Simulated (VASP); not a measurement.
## BiClO: what moves the LDA gap besides the functional

Aim: test what besides the functional moves the gap of BiClO. The starting structure is a measured crystal structure from the Crystallography Open Database. Cell and atoms stay as given unless a step says otherwise.

Method: Kohn-Sham DFT with plane waves and PAW; LDA, in VASP 6.6.1.

**1. Starting point**

It takes space group P4/nmm (No. 129, tetragonal). The conventional cell has a = 3.886 Å, b = 3.886 Å, c = 7.349 Å, α = 90.00°, β = 90.00°, γ = 90.00°. Bi has 4 O at 2.31 Å and 4 Cl at 3.06 Å nearest. Nearest to Cl lie 4 Bi at 3.06 Å. O has 4 Bi at 2.31 Å nearest. Farther neighbours and most contacts between anions are not listed.

**2. Reference bands**

The input, INCAR:

```
SYSTEM = BiClO
PREC = Accurate
ENCUT = 460
EDIFF = 1E-06
NELM = 100
ISMEAR = 0
SIGMA = 0.03
LREAL = .FALSE.
ALGO = Normal
GGA = CA
NBANDS = 44
LORBIT = 11
LWAVE = .FALSE.
LCHARG = .FALSE.
KPAR = 4
```

The input, POSCAR:

```
BiClO
1.0
    3.8855100000      0.0000000000      0.0000000000
    0.0000000000      3.8855100000      0.0000000000
    0.0000000000      0.0000000000      7.3489000000
Bi Cl O
2 2 2
Direct
    0.0000000000      0.5000000000      0.6709600000
    0.5000000000      0.0000000000      0.3290400000
    0.5000000000      0.0000000000      0.8528000000
    0.0000000000      0.5000000000      0.1472000000
    0.5000000000      0.5000000000      0.5000000000
    0.0000000000      0.0000000000      0.5000000000
```

The input, KPOINTS:

```
Automatic mesh
0
Gamma
6 6 4
0 0 0
```

The input, KPOINTS_OPT:

```
Line mode
8
Line-mode
Reciprocal
  0.00000000   0.00000000   0.00000000 GAMMA
  0.00000000   0.50000000   0.00000000 X

  0.00000000   0.50000000   0.00000000 X
  0.50000000   0.50000000   0.00000000 M

  0.50000000   0.50000000   0.00000000 M
  0.00000000   0.00000000   0.00000000 GAMMA

  0.00000000   0.00000000   0.00000000 GAMMA
  0.00000000   0.00000000   0.50000000 Z

  0.00000000   0.00000000   0.50000000 Z
  0.00000000   0.50000000   0.50000000 R

  0.00000000   0.50000000   0.50000000 R
  0.50000000   0.50000000   0.50000000 A

  0.50000000   0.50000000   0.50000000 A
  0.00000000   0.00000000   0.50000000 Z

  0.00000000   0.50000000   0.00000000 X
  0.00000000   0.50000000   0.50000000 R

  0.50000000   0.50000000   0.00000000 M
  0.50000000   0.50000000   0.50000000 A
```

Potentials, in the order of the species: Bi_d, Cl and O (LDA family, release 64).

The run is started by

```console
mpirun -np 4 vasp_std
```

The log of the run:

```text
[banner, memory and clock lines left out]
running    4 mpi-ranks, on    1 nodes
 distrk:  each k-point on    1 cores,    4 groups
 distr:  one band on    1 cores,    1 groups

 POSCAR found type information on POSCAR BiClO
 POSCAR found :  3 types and       6 ions
 LDA part: xc-table for (Slater(with rela. corr.)+CA(PZ))
 , standard interpolation
 POSCAR, INCAR and KPOINTS ok, starting setup
 FFT: planning ... GRIDC
 FFT: planning ... GRID_SOFT
 FFT: planning ... GRID
 WAVECAR not read
 entering main loop
       N       E                     dE             d eps       ncg     rms          rms(c)
DAV:   1     0.628485985726E+03    0.62849E+03   -0.25318E+04  2648   0.136E+03
DAV:   2     0.559694444678E+02   -0.57252E+03   -0.53680E+03  2712   0.399E+02
DAV:   3    -0.329712876304E+02   -0.88941E+02   -0.86326E+02  3100   0.162E+02
DAV:   4    -0.372351551835E+02   -0.42639E+01   -0.42397E+01  3132   0.375E+01
DAV:   5    -0.373906269979E+02   -0.15547E+00   -0.15541E+00  3752   0.730E+00    0.123E+01
DAV:   6    -0.332673885666E+02    0.41232E+01   -0.11727E+01  3964   0.343E+01    0.556E+00
DAV:   7    -0.330794808495E+02    0.18791E+00   -0.29462E+00  2996   0.798E+00    0.306E+00
DAV:   8    -0.330400842631E+02    0.39397E-01   -0.47952E-01  3092   0.308E+00    0.129E+00
DAV:   9    -0.330270317973E+02    0.13052E-01   -0.30970E-02  3944   0.127E+00    0.387E-01
DAV:  10    -0.330265857984E+02    0.44600E-03   -0.96712E-03  3376   0.625E-01    0.969E-02
DAV:  11    -0.330265955031E+02   -0.97047E-05   -0.60152E-04  3452   0.132E-01    0.396E-02
DAV:  12    -0.330265896092E+02    0.58939E-05   -0.73844E-05  3388   0.554E-02    0.846E-03
DAV:  13    -0.330265903662E+02   -0.75698E-06   -0.17004E-05  3164   0.188E-02    0.657E-03
DAV:  14    -0.330265900382E+02    0.32806E-06   -0.16616E-06  2072   0.679E-03
   1 F= -.33026590E+02 E0= -.33026590E+02  d E =-.540364E-29
 Start KPOINTS_OPT (optional k-point list driver)
k-point batch [1-30\72]
       N       E                     dE             ncg
DAV:   1     0.806516378520E+04   -0.20268E+05     2656
DAV:   2    -0.869372871086E+04   -0.16759E+05     2656
DAV:   3    -0.112874574488E+05   -0.25937E+04     3084
DAV:   4    -0.114129555607E+05   -0.12550E+03     3128
DAV:   5    -0.114172467497E+05   -0.42912E+01     3760
DAV:   6    -0.114173497531E+05   -0.10300E+00     3424
DAV:   7    -0.114173550732E+05   -0.53200E-02     4012
DAV:   8    -0.114173551157E+05   -0.42561E-04     3272
DAV:   9    -0.114173551162E+05   -0.49700E-06     2256
[...]
k-point batch [61-72\72]
       N       E                     dE             ncg
DAV:   1     0.286596754683E+05   -0.17629E+05     1064
DAV:   2     0.219600220282E+05   -0.66997E+04     1064
DAV:   3     0.209326669080E+05   -0.10274E+04     1252
DAV:   4     0.208854519851E+05   -0.47215E+02     1292
DAV:   5     0.208837715480E+05   -0.16804E+01     1508
DAV:   6     0.208837402435E+05   -0.31305E-01     1392
DAV:   7     0.208837389893E+05   -0.12542E-02     1552
DAV:   8     0.208837389778E+05   -0.11569E-04     1416
DAV:   9     0.208837389776E+05   -0.15985E-06      888
```

The job ended after 42 s (4 MPI ranks of AMD EPYC 9R45, shared host; peak memory 1.1 GiB; 2.7 min of CPU time).

The logs omit lines about the potential files and the build; timing stands in the text.

Parts of OUTCAR (step 2):

```text
ion  position               nearest neighbor table
   1  0.000  0.500  0.671-   5 2.31   6 2.31   6 2.31   5 2.31   3 3.06   3 3.06   3 3.06   3 3.06
                             2 3.72   2 3.72   2 3.72   2 3.72
   2  0.500  0.000  0.329-   5 2.31   6 2.31   5 2.31   6 2.31   4 3.06   4 3.06   4 3.06   4 3.06
                             1 3.72   1 3.72   1 3.72   1 3.72
   3  0.500  0.000  0.853-   1 3.06   1 3.06   1 3.06   1 3.06
   4  0.000  0.500  0.147-   2 3.06   2 3.06   2 3.06   2 3.06
   5  0.500  0.500  0.500-   1 2.31   2 2.31   2 2.31   1 2.31
   6  0.000  0.000  0.500-   1 2.31   2 2.31   1 2.31   2 2.31

  LATTYP: Found a simple tetragonal cell.
 ALAT       =     3.8855100000
 C/A-ratio  =     1.8913604649

 Subroutine GETGRP returns: Found 16 space group operations
 (whereof  8 operations were pure point group operations)

The static configuration has the point symmetry D_2d.
 The point group associated with its full space group is D_4h.

 Found     30 irreducible k-points:

   k-points           NKPTS =     30   k-points in BZ     NKDIM =     30   number of bands    NBANDS=     44

   dimension x,y,z NGX =    28 NGY =   28 NGZ =   54
   dimension x,y,z NGXF=    56 NGYF=   56 NGZF=  108

   ENCUT  =  460.0 eV  33.81 Ry    5.81 a.u.   6.79  6.79 12.85*2*pi/ulx,y,z

   NELECT =      56.0000    total number of electrons

 k-points in reciprocal lattice and weights: Automatic mesh
   0.00000000  0.00000000  0.00000000       0.007
   0.16666667  0.00000000  0.00000000       0.028
   0.33333333  0.00000000  0.00000000       0.028
   0.50000000  0.00000000  0.00000000       0.014
   0.16666667  0.16666667  0.00000000       0.028
   0.33333333  0.16666667  0.00000000       0.056
   0.50000000  0.16666667  0.00000000       0.028
   0.33333333  0.33333333  0.00000000       0.028
   0.50000000  0.33333333  0.00000000       0.028
[...]
0.50000000  0.33333333  0.50000000       0.028
   0.50000000  0.50000000  0.50000000       0.007

 average (electrostatic) potential at core
       1-105.2401       2-105.2401       3 -93.0060       4 -93.0060       5 -70.3710
       6 -70.3710

 E-fermi :   4.7534

 k-point     1 :       0.0000    0.0000    0.0000
  band No.  band energies     occupation
    ...
     24       3.1194      2.00000
     25       3.5075      2.00000
     26       3.5075      2.00000
     27       3.5710      2.00000
     28       3.7737      2.00000
     29       7.5551      0.00000
     30       8.2306      0.00000
     31       9.7909      0.00000
     32       9.7909      0.00000
     33      11.6723      0.00000
    ...

 k-point     2 :       0.1667    0.0000    0.0000
  band No.  band energies     occupation
    ...
     24       3.1936      2.00000
     25       3.5048      2.00000
     26       3.9606      2.00000
     27       3.9866      2.00000
     28       3.9909      2.00000
     29       8.2749      0.00000
     30       8.6603      0.00000
     31       9.3922      0.00000
     32       9.6226      0.00000
     33      10.7138      0.00000
    ...

 k-point     3 :       0.3333    0.0000    0.0000
  band No.  band energies     occupation
    ...
     24       3.3775      2.00000
     25       3.5742      2.00000
     26       3.9999      2.00000
     27       4.3305      2.00000
     28       4.4405      2.00000
     29       8.8585      0.00000
     30       9.4208      0.00000
     31       9.5934      0.00000
     32       9.7535      0.00000
     33       9.7543      0.00000
    ...

  Total       -2.2580478     -2.2580478     -1.9475509      0.0000000      0.0000000      0.0000000
  in kB      -32.6080870    -32.6080870    -28.1242528      0.0000000      0.0000000      0.0000000
  external PRESSURE =     -31.1134756 kB  Pullay stress =       0.0000000 kB

  energy-cutoff  :      460.00
  volume of cell :      110.95
      direct lattice vectors                 reciprocal lattice vectors
     3.885510000  0.000000000  0.000000000     0.257366472  0.000000000  0.000000000
     0.000000000  3.885510000  0.000000000     0.000000000  0.257366472  0.000000000
     0.000000000  0.000000000  7.348900000     0.000000000  0.000000000  0.136074787

 POSITION                                       TOTAL-FORCE (eV/Angst)
 -----------------------------------------------------------------------------------
      0.00000      1.94276      4.93082         0.000000      0.000000     -0.024431
      1.94276      0.00000      2.41808        -0.000000      0.000000      0.024431
      1.94276      0.00000      6.26714        -0.000000     -0.000000     -0.115531
      0.00000      1.94276      1.08176         0.000000      0.000000      0.115531
      1.94276      1.94276      3.67445         0.000000     -0.000000      0.000000
      0.00000      0.00000      3.67445         0.000000      0.000000      0.000000
 -----------------------------------------------------------------------------------
    total drift:                                0.000000      0.000000      0.000000

  FREE ENERGIE OF THE ION-ELECTRON SYSTEM (eV)
  ---------------------------------------------------
  free  energy   TOTEN  =       -33.0265900382 eV

  energy  without entropy=      -33.0265900382  energy(sigma->0) =      -33.02659004

 total charge
# of ion       s       p       d       tot
------------------------------------------
    1        1.649   0.854  10.014  12.517
    2        1.649   0.854  10.014  12.517
    3        1.599   3.487   0.000   5.086
    4        1.599   3.487   0.000   5.086
    5        1.573   3.402   0.000   4.974
    6        1.573   3.402   0.000   4.974
--------------------------------------------------
tot          9.642  15.486  20.028  45.155

[... 3 further parts left out ...]
```

Spin-orbit coupling is off here; with elements this heavy it can split and shift levels by tenths of an eV, and by up to about 1 eV where a band edge is a 6p state. At this level the cell is under a tension of 3.1 GPa, so at these settings it is away from equilibrium.

The reference gap is 2.477 eV.

**3. Bands with cell and atoms relaxed by LDA**

Against step 2 the input has another starting structure. The cell comes from a relaxation at this level, not shown (106.35 Å³).

INCAR is that of step 2.

The input, POSCAR:

```
BiClO
1.0
    3.8546200251      0.0000000000      0.0000000000
    0.0000000000      3.8546200251      0.0000000000
    0.0000000000      0.0000000000      7.1574115124
Bi Cl O
2 2 2
Direct
    0.0000000000      0.5000000000      0.6753630546
    0.5000000000      0.0000000000      0.3246369454
    0.5000000000      0.0000000000      0.8555636197
    0.0000000000      0.5000000000      0.1444363803
    0.5000000000      0.5000000000      0.5000000000
    0.0000000000      0.0000000000      0.5000000000
```

KPOINTS is that of step 2.

KPOINTS_OPT is that of step 2.

The run is started by

```console
mpirun -np 4 vasp_std
```

The log of the run:

```text
[... set-up lines as in an earlier step ...]
 entering main loop
       N       E                     dE             d eps       ncg     rms          rms(c)
DAV:   1     0.631754954797E+03    0.63175E+03   -0.25339E+04  2660   0.137E+03
DAV:   2     0.564358165147E+02   -0.57532E+03   -0.54019E+03  2720   0.410E+02
DAV:   3    -0.330078795305E+02   -0.89444E+02   -0.86891E+02  3092   0.162E+02
DAV:   4    -0.372278979750E+02   -0.42200E+01   -0.41968E+01  3184   0.375E+01
[...]
DAV:  12    -0.330610530318E+02    0.16106E-05   -0.63056E-05  3428   0.497E-02    0.835E-03
DAV:  13    -0.330610534335E+02   -0.40175E-06   -0.12456E-05  3204   0.165E-02    0.475E-03
DAV:  14    -0.330610533319E+02    0.10164E-06   -0.82107E-07  1676   0.514E-03
   1 F= -.33061053E+02 E0= -.33061053E+02  d E =-.193662E-25
 Start KPOINTS_OPT (optional k-point list driver)
k-point batch [1-30\72]
       N       E                     dE             ncg
DAV:   1     0.915893938280E+04   -0.18965E+05     2664
DAV:   2    -0.782484919847E+04   -0.16984E+05     2664
DAV:   3    -0.104508388687E+05   -0.26260E+04     3084
DAV:   4    -0.105781971730E+05   -0.12736E+03     3192
DAV:   5    -0.105825354282E+05   -0.43383E+01     3584
DAV:   6    -0.105826725026E+05   -0.13707E+00     3536
DAV:   7    -0.105826784784E+05   -0.59758E-02     3840
DAV:   8    -0.105826785183E+05   -0.39859E-04     3480
DAV:   9    -0.105826785188E+05   -0.49864E-06     2160
[...]
k-point batch [61-72\72]
       N       E                     dE             ncg
DAV:   1     0.293703230564E+05   -0.17753E+05     1056
DAV:   2     0.225955582825E+05   -0.67748E+04     1088
DAV:   3     0.215575538384E+05   -0.10380E+04     1228
DAV:   4     0.215091354662E+05   -0.48418E+02     1280
DAV:   5     0.215073981531E+05   -0.17373E+01     1496
DAV:   6     0.215073628529E+05   -0.35300E-01     1368
DAV:   7     0.215073613553E+05   -0.14976E-02     1584
DAV:   8     0.215073613441E+05   -0.11120E-04     1372
DAV:   9     0.215073613440E+05   -0.17734E-06      864
```

It took 42 s on 4 MPI ranks; peak memory 1.1 GiB.

OUTCAR, selected parts (step 3):

```text
  Total       -0.1688552     -0.1688552     -0.1606202      0.0000000     -0.0000000      0.0000000
  in kB       -2.5439347     -2.5439347     -2.4198677      0.0000000     -0.0000000      0.0000000
  external PRESSURE =      -2.5025790 kB  Pullay stress =       0.0000000 kB

 POSITION                                       TOTAL-FORCE (eV/Angst)
 -----------------------------------------------------------------------------------
      0.00000      1.92731      4.83385         0.000000     -0.000000     -0.000921
      1.92731      0.00000      2.32356        -0.000000      0.000000      0.000921
      1.92731      0.00000      6.12362         0.000000      0.000000      0.001546
      0.00000      1.92731      1.03379         0.000000      0.000000     -0.001546
      1.92731      1.92731      3.57871         0.000000     -0.000000      0.000000
      0.00000      0.00000      3.57871         0.000000      0.000000      0.000000
 -----------------------------------------------------------------------------------
    total drift:                                0.000000     -0.000000     -0.000000

  FREE ENERGIE OF THE ION-ELECTRON SYSTEM (eV)
  ---------------------------------------------------
  free  energy   TOTEN  =       -33.0610533319 eV

  energy  without entropy=      -33.0610533319  energy(sigma->0) =      -33.06105333

[... 1 part as in an earlier step ...]

[... 2 further parts left out ...]
[key lines of the parts left out:]
E-fermi :   5.3102
```

With cell and atoms relaxed by LDA the gap is 2.538 eV, +0.061 eV from the reference.

**4. Bands with no band path**

Against step 2 the input has no band path (also changed: NBANDS).

INCAR, as its differences from that of step 3:

```diff
@@ -10,3 +10,3 @@
 GGA = CA
-NBANDS = 44
+NBANDS = 34
 LORBIT = 11
```

The input, POSCAR:

```
BiClO
1.0
    3.8855100000      0.0000000000      0.0000000000
    0.0000000000      3.8855100000      0.0000000000
    0.0000000000      0.0000000000      7.3489000000
Bi Cl O
2 2 2
Direct
    0.0000000000      0.5000000000      0.6709600000
    0.5000000000      0.0000000000      0.3290400000
    0.5000000000      0.0000000000      0.8528000000
    0.0000000000      0.5000000000      0.1472000000
    0.5000000000      0.5000000000      0.5000000000
    0.0000000000      0.0000000000      0.5000000000
```

KPOINTS is that of step 3.

The run is started by

```console
mpirun -np 4 vasp_std
```

The log of the run:

```text
[... set-up lines as in an earlier step ...]
 entering main loop
       N       E                     dE             d eps       ncg     rms          rms(c)
DAV:   1     0.652606809130E+03    0.65261E+03   -0.26922E+04  2040   0.176E+03
DAV:   2     0.579149397851E+02   -0.59469E+03   -0.58074E+03  2202   0.486E+02
DAV:   3    -0.328459633071E+02   -0.90761E+02   -0.88271E+02  2492   0.198E+02
DAV:   4    -0.372192694539E+02   -0.43733E+01   -0.43335E+01  2320   0.464E+01
[...]
DAV:  12    -0.330265918145E+02   -0.81328E-05   -0.10341E-04  2408   0.622E-02    0.141E-02
DAV:  13    -0.330265901984E+02    0.16162E-05   -0.26829E-05  2632   0.356E-02    0.558E-03
DAV:  14    -0.330265900388E+02    0.15961E-06   -0.29198E-06  1692   0.117E-02
   1 F= -.33026590E+02 E0= -.33026590E+02  d E =-.164732E-13
```

The job ended after 15 s (4 MPI ranks; peak memory 0.8 GiB).

Parts of OUTCAR (step 4):

```text
  Total       -2.2608243     -2.2608243     -1.9502059      0.0000000      0.0000000      0.0000000
  in kB      -32.6481807    -32.6481807    -28.1625935      0.0000000      0.0000000      0.0000000
  external PRESSURE =     -31.1529850 kB  Pullay stress =       0.0000000 kB

 POSITION                                       TOTAL-FORCE (eV/Angst)
 -----------------------------------------------------------------------------------
      0.00000      1.94276      4.93082         0.000000     -0.000000     -0.024075
      1.94276      0.00000      2.41808        -0.000000     -0.000000      0.024075
      1.94276      0.00000      6.26714         0.000000     -0.000000     -0.115690
      0.00000      1.94276      1.08176         0.000000     -0.000000      0.115690
      1.94276      1.94276      3.67445         0.000000      0.000000      0.000000
      0.00000      0.00000      3.67445         0.000000     -0.000000      0.000000
 -----------------------------------------------------------------------------------
    total drift:                                0.000000     -0.000000      0.000000

  FREE ENERGIE OF THE ION-ELECTRON SYSTEM (eV)
  ---------------------------------------------------
  free  energy   TOTEN  =       -33.0265900388 eV

  energy  without entropy=      -33.0265900388  energy(sigma->0) =      -33.02659004

[... 1 part as in an earlier step ...]

[... 2 further parts left out ...]
[key lines of the parts left out:]
E-fermi :   4.6688
```

With no band path the gap is 2.532 eV, +0.056 eV from the reference, read on the mesh alone.

(Continued in part 2 of 2.)

[Lines on the potential files, build, host, timing and source positions are cut from VASP's logs without a mark.]

[Logs are printed without paths, hosts, clocks, repeated set-up lines and the standing remarks that a program may print on its own settings, such as how far it seeks lower states.]

[Hosts, paths, dates, database ids (printed as entryN), source tags and the programs' standing remarks are cut or masked in the printed files.]
